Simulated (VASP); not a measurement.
# SbAs (R3m) in VASP: a series of runs, part 2 of 2

VASP 6.6.1. The steps go on from the part before.

## (5) Single point, r2SCAN

This run uses another cell than the first one, of 26.60 Å³/atom.

Input file POSCAR:

```
SbAs
1.0
    2.0327141200      1.1735880500      3.7165943000
   -2.0327141200      1.1735880500      3.7165943000
    0.0000000000     -2.3471760900      3.7165943000
Sb As
1 1
Direct
    0.2290984100      0.2290984100      0.2290984100
    0.7708995900      0.7708995900      0.7708995900
```

Input file INCAR.step1:

```
ALGO = Normal ; EDIFF = 1E-4
ENCUT = 520 ; GGA = PE
ISMEAR = -1 ; LASPH = True
LCHARG = False ; LREAL = False
LWAVE = True ; NBANDS = 12
NELM = 80 ; PREC = Accurate
SIGMA = 0.1
```

Input file INCAR.step2:

```
ALGO = Normal ; EDIFF = 1E-6
ENCUT = 520 ; ISIF = 2
ISMEAR = -1 ; ISTART = 1
LASPH = True ; LCHARG = False
LMIXTAU = True ; LREAL = False
LWAVE = False ; METAGGA = R2SCAN
NBANDS = 12 ; NELM = 80
PREC = Accurate ; SIGMA = 0.1
```

Input file KPOINTS:

```
k-points
0
Gamma
  8 8 8
```

Potentials or basis: VASP PAW PBE potentials, release 64 (Sb, As).

On the command line:

```bash
$ cat potpaw_PBE.64/Sb/POTCAR potpaw_PBE.64/As/POTCAR > POTCAR
$ cp INCAR.step1 INCAR
$ mpirun -np 1 vasp_std > vasp.out
$ cp INCAR.step2 INCAR
$ mpirun -np 1 vasp_std > vasp.out
```

OUTCAR:

```text
EDIFF = 1E-6
   ENCUT = 520
   ISIF = 2
   ISMEAR = -1
   ISTART = 1
   LASPH = True
   LREAL = False
   METAGGA = R2SCAN
   NELM = 80
   PREC = Accurate

 ion  position               nearest neighbor table
   1  0.229  0.229  0.229-   2 2.73   2 2.73   2 2.73   2 3.30   2 3.30   2 3.30
   2  0.771  0.771  0.771-   1 2.73   1 2.73   1 2.73   1 3.30   1 3.30   1 3.30

  LATTYP: Found a trigonal (rhomboedric) cell.
 ALAT       =     4.3957148219
 COS(alpha) =     0.5723154256

  Lattice vectors:

 A1 = (   2.0327141200,   1.1735880500,   3.7165943000)
 A2 = (  -2.0327141200,   1.1735880500,   3.7165943000)
 A3 = (   0.0000000000,  -2.3471760900,   3.7165943000)

Analysis of symmetry for initial positions (statically):
=====================================================================
 Subroutine PRICEL returns:
 Original cell was already a primitive cell.

 Routine SETGRP: Setting up the symmetry group for a
 trigonal (rhombohedral) supercell.

 Subroutine GETGRP returns: Found  6 space group operations
 (whereof  6 operations were pure point group operations)
 out of a pool of 12 trial point group operations.

The static configuration has the point symmetry C_3v.

Analysis of symmetry for dynamics (positions and initial velocities):
=====================================================================
 Subroutine PRICEL returns:
 Original cell was already a primitive cell.

 Routine SETGRP: Setting up the symmetry group for a
 trigonal (rhombohedral) supercell.

 Subroutine GETGRP returns: Found  6 space group operations
 (whereof  6 operations were pure point group operations)
 out of a pool of 12 trial point group operations.

The dynamic configuration has the point symmetry C_3v.

 Subroutine INISYM returns: Found  6 space group operations
 (whereof  6 operations are pure point group operations),
 and found     1 'primitive' translations

----------------------------------------------------------------------------------------

                                     Primitive cell

  volume of cell :      53.1972

  direct lattice vectors                    reciprocal lattice vectors
     2.032714120  1.173588050  3.716594300     0.245976547  0.142014625  0.089687845
    -2.032714120  1.173588050  3.716594300    -0.245976547  0.142014625  0.089687845
     0.000000000 -2.347176090  3.716594300     0.000000000 -0.284029251  0.089687845

  length of vectors
     4.395714822  4.395714822  4.395714821     0.297853194  0.297853194  0.297853193

  position of ions in fractional coordinates (direct lattice)
     0.229098410  0.229098410  0.229098410
     0.770899590  0.770899590  0.770899590

  ion indices of the primitive-cell ions
   primitive index   ion index
                 1           1
                 2           2

----------------------------------------------------------------------------------------

 KPOINTS: k-points

Automatic generation of k-mesh.
 Grid dimensions read from file:
 generate k-points for:    8    8    8

 Generating k-lattice:

  Cartesian coordinates                     Fractional coordinates (reciprocal lattice)
     0.030747068  0.017751828  0.011210981     0.125000000  0.000000000  0.000000000
    -0.030747068  0.017751828  0.011210981     0.000000000  0.125000000  0.000000000
     0.000000000 -0.035503656  0.011210981     0.000000000  0.000000000  0.125000000
[... 40 lines left out ...]
   number of dos      NEDOS =    301   number of ions     NIONS =      2
   total plane-waves  NPLWV =  46656
   dimension x,y,z NGX =    36 NGY =   36 NGZ =   36
   dimension x,y,z NGXF=    72 NGYF=   72 NGZF=   72
   ions per type =               1   1
   NGX,Y,Z   is equivalent  to a cutoff of  13.62, 13.62, 13.62 a.u.
   NGXF,Y,Z  is equivalent  to a cutoff of  27.23, 27.23, 27.23 a.u.
 SYSTEM =  unknown system
   PREC   = accura    normal or accurate (medium, high low for compatibility)
   ISTART =      1    job   : 0-new  1-cont  2-samecut
   ICHARG =      0    charge: 1-file 2-atom 10-const
   ISPIN  =      1    spin polarized calculation?
   LNONCOLLINEAR =      F non collinear calculations
   LSORBIT =      F    spin-orbit coupling
   LASPH  =      T    aspherical Exc in radial PAW
   ENCUT  =  520.0 eV  38.22 Ry    6.18 a.u.   8.17  8.17  8.17*2*pi/ulx,y,z
   NELM   =     80;   NELMIN=  2; NELMDL=  0     # of ELM steps
   EDIFF  = 0.1E-05   stopping-criterion for ELM
   LREAL  =      F    real-space projection
   EDIFFG = 0.1E-04   stopping-criterion for IOM
   NSW    =      0    number of steps for IOM
   IBRION =     -1    ionic relax: 0-MD 1-quasi-New 2-CG
   NFREE  =      0    steps in history (QN), initial steepest desc. (CG)
   ISIF   =      2    stress and relaxation
   ISYM   =      2    0-nonsym 1-usesym 2-fastsym
   POTIM  = 0.5000    time-step for ionic-motion
   TEBEG  =    0.0;   TEEND  =   0.0 temperature during run
   PSTRESS=    0.0 pullay stress
   NELECT =      10.0000    total number of electrons
   NUPDOWN=      -1.0000    fix difference up-down
   EMIN   =  10.00;   EMAX   =-10.00  energy-range for DOS
   EFERMI =   0.00;   METHOD = LEGACY
   ISMEAR =    -1;   SIGMA  =   0.10  broadening in eV -4-tet -1-fermi 0-gaus
   EFERMI_NEDOS =   21; number of points for ismear=-14 and -15
   IALGO  =     38    algorithm
   IMIX   =      4    mixing-type and parameters
     AMIX     =   0.40;   BMIX     =  1.00
     AMIX_MAG =   1.60;   BMIX_MAG =  1.00
  volume/ion in A,a.u.               =      26.60       179.50
  Fermi-wavevector in a.u.,A,eV,Ry     =   0.937804  1.772192 11.966000  0.879476
  Thomas-Fermi vector in A             =   2.064952
   LORBIT       =      0    0 simple, 1 ext, 2 COOP (PROOUT), +10 PAW based schemes
   METAGGA = R2SCAN    functional components
   LHFCALC =     F    Hartree Fock is set to
   AEXX    =    0.0000 exact exchange contribution
   IVDW    =     0    specifies the selected vdW correction
   LEPSILON=     F    determine dielectric tensor
   LRPA    =     F    only Hartree local field effects (RPA)
 non-spin polarized calculation
  energy-cutoff  :      520.00
  volume of cell :       53.20
 maximum number of plane-waves:      1450
 NGX is ok and might be reduce to    36
   NGX = 17   NGY = 17   NGZ = 17

 number of electron      10.0000000 magnetization

 Free energy of the ion-electron system (eV)
  ---------------------------------------------------
  ext. energy  EPLUGINS =         0.00000000
  ---------------------------------------------------
  free energy    TOTEN  =       -40.42437748 eV

  energy without entropy =      -40.41775079  energy(sigma->0) =      -40.42106413

 E-fermi :   6.2508     XC(G=0): -10.0309

 val. band max:        6.1083040992   @ k =   0.3750   0.1250   0.1250
 cond. band min:       6.3002981899   @ k =   0.3750   0.2500   0.2500
 fundamental gap:      0.1919940907
 Fermi energy:         6.2508269538

 k-point     1 :       0.0000    0.0000    0.0000
  band No.  band energies     occupation
      1      -8.1484      2.00000
      2       0.5081      2.00000
      3       3.6517      2.00000
      4       4.0718      2.00000
      5       4.0718      2.00000
      6       8.0613      0.00000
      7       9.0473      0.00000
      8       9.0473      0.00000
      9      12.5089      0.00000
     10      12.5089      0.00000
     11      12.8079      0.00000
     12      14.3092      0.00000
[... 331 lines left out ...]
 k-point    24 :       0.3750    0.1250    0.1250
  band No.  band energies     occupation
      1      -7.1307      2.00000
      2      -2.1853      2.00000
      3       2.2405      2.00000
      4       4.0294      2.00000
      5       6.1083      1.61231
      6       6.4259      0.29602
      7       7.4225      0.00002
      8       9.4173      0.00000
      9      12.1455      0.00000
     10      13.3674      0.00000
     11      14.1553      0.00000
     12      16.6528      0.00000

 [... further k-points ...]

------------------------ aborting loop because EDIFF is reached ----------------------------------------

  FORCE on cell =-STRESS in cart. coord.  units (eV):
  Direction    XX          YY          ZZ          XY          YZ          ZX
  --------------------------------------------------------------------------------------
  -------------------------------------------------------------------------------------
  Total       -0.0384228     -0.0384228     -0.0409237     -0.0000000     -0.0000000      0.0000000
  in kB       -1.1572085     -1.1572085     -1.2325285     -0.0000000     -0.0000000      0.0000000
  external PRESSURE =      -1.1823152 kB  Pullay stress =       0.0000000 kB

 VOLUME and BASIS-vectors are now :
 -----------------------------------------------------------------------------
  energy-cutoff  :      520.00
  volume of cell :       53.20
      direct lattice vectors                 reciprocal lattice vectors
     2.032714120  1.173588050  3.716594300     0.245976547  0.142014625  0.089687845
    -2.032714120  1.173588050  3.716594300    -0.245976547  0.142014625  0.089687845
     0.000000000 -2.347176090  3.716594300     0.000000000 -0.284029251  0.089687845

 POSITION                                       TOTAL-FORCE (eV/Angst)
 -----------------------------------------------------------------------------------
      0.00000      0.00000      2.55440         0.000000     -0.000000     -0.010590
      0.00000      0.00000      8.59536         0.000000      0.000000      0.010590
 -----------------------------------------------------------------------------------
    total drift:                                0.000000      0.000000      0.000514

  FREE ENERGIE OF THE ION-ELECTRON SYSTEM (eV)
  ---------------------------------------------------
  free  energy   TOTEN  =       -40.4243774761 eV

  energy  without entropy=      -40.4177507913  energy(sigma->0) =      -40.42106413
```

OSZICAR.step1:

```text
N       E                     dE             d eps       ncg     rms          rms(c)
DAV:   1     0.321078777223E+02    0.32108E+02   -0.37563E+03  1560   0.664E+02
DAV:   2    -0.687852720441E+01   -0.38986E+02   -0.37731E+02  2036   0.107E+02
DAV:   3    -0.888777511018E+01   -0.20092E+01   -0.19930E+01  1924   0.268E+01
DAV:   4    -0.890394763714E+01   -0.16173E-01   -0.16171E-01  1832   0.282E+00
DAV:   5    -0.890409213819E+01   -0.14450E-03   -0.14450E-03  1916   0.291E-01    0.309E+00
DAV:   6    -0.884081435850E+01    0.63278E-01   -0.25262E-01  1684   0.161E+00    0.189E+00
DAV:   7    -0.883923563661E+01    0.15787E-02   -0.31152E-02  1944   0.855E-01    0.689E-01
DAV:   8    -0.883894694169E+01    0.28869E-03   -0.37572E-03  1728   0.297E-01    0.857E-02
DAV:   9    -0.883903508783E+01   -0.88146E-04   -0.57360E-04  1916   0.130E-01
   1 F= -.88390351E+01 E0= -.88349930E+01  d E =-.808420E-02
```

Run time: 96 s. Hardware: 1 thread of Intel Xeon Platinum 8488C (Sapphire Rapids), shared host; peak memory 0.24 GiB.

Results:

```
Free energy            : -40.4244 eV
Pressure               : -0.1 GPa
Largest force          : 0.011 eV/Å
Band gap on the k mesh : zero (bands 5 and 6 overlap by 0.41 eV)
```

Forces in eV/Å, atoms in the order of the input:
```
Sb   0.000  0.000 -0.011
As   0.000  0.000  0.011
```

Caveat: semilocal functionals underestimate gaps, and a narrow one can read as zero; the PAW data sets were made with another functional, which shifts forces and pressure a little; spin-orbit coupling is left out, which moves the levels of the heavy elements.

## (6) Summary

```csv
cell,gap on the mesh (eV),pressure (GPa),largest force (eV/Å)
"a = 4.212 Å, angles 55.1°, 2 atoms",none,10.6,0.96
"a = 4.275 Å, angles 55.1°, 2 atoms",none,6.2,0.58
"a = 4.336 Å, angles 55.1°, 2 atoms",none,2.7,0.26
"a = 4.396 Å, angles 55.1°, 2 atoms",none,-0.1,0.01
```

Alike in all rows: task single point; level r2SCAN; potentials or basis VASP PAW PBE potentials, release 64 (Sb, As); no spin polarisation; k mesh 8 × 8 × 8; cutoff (eV) 520; smearing fermi-dirac 0.1 eV.

Caveats: the PAW data sets were made with another functional, which shifts forces and pressure a little; spin-orbit coupling is left out, which moves the levels of the heavy elements; the cell stands under pressure (at least some runs); semilocal functionals underestimate gaps, and a narrow one can read as zero (at least some runs).

Absolute energies hang on the potentials; compare differences alone.

The gap in the log of VASP goes by the Fermi energy; the results here count the filled bands.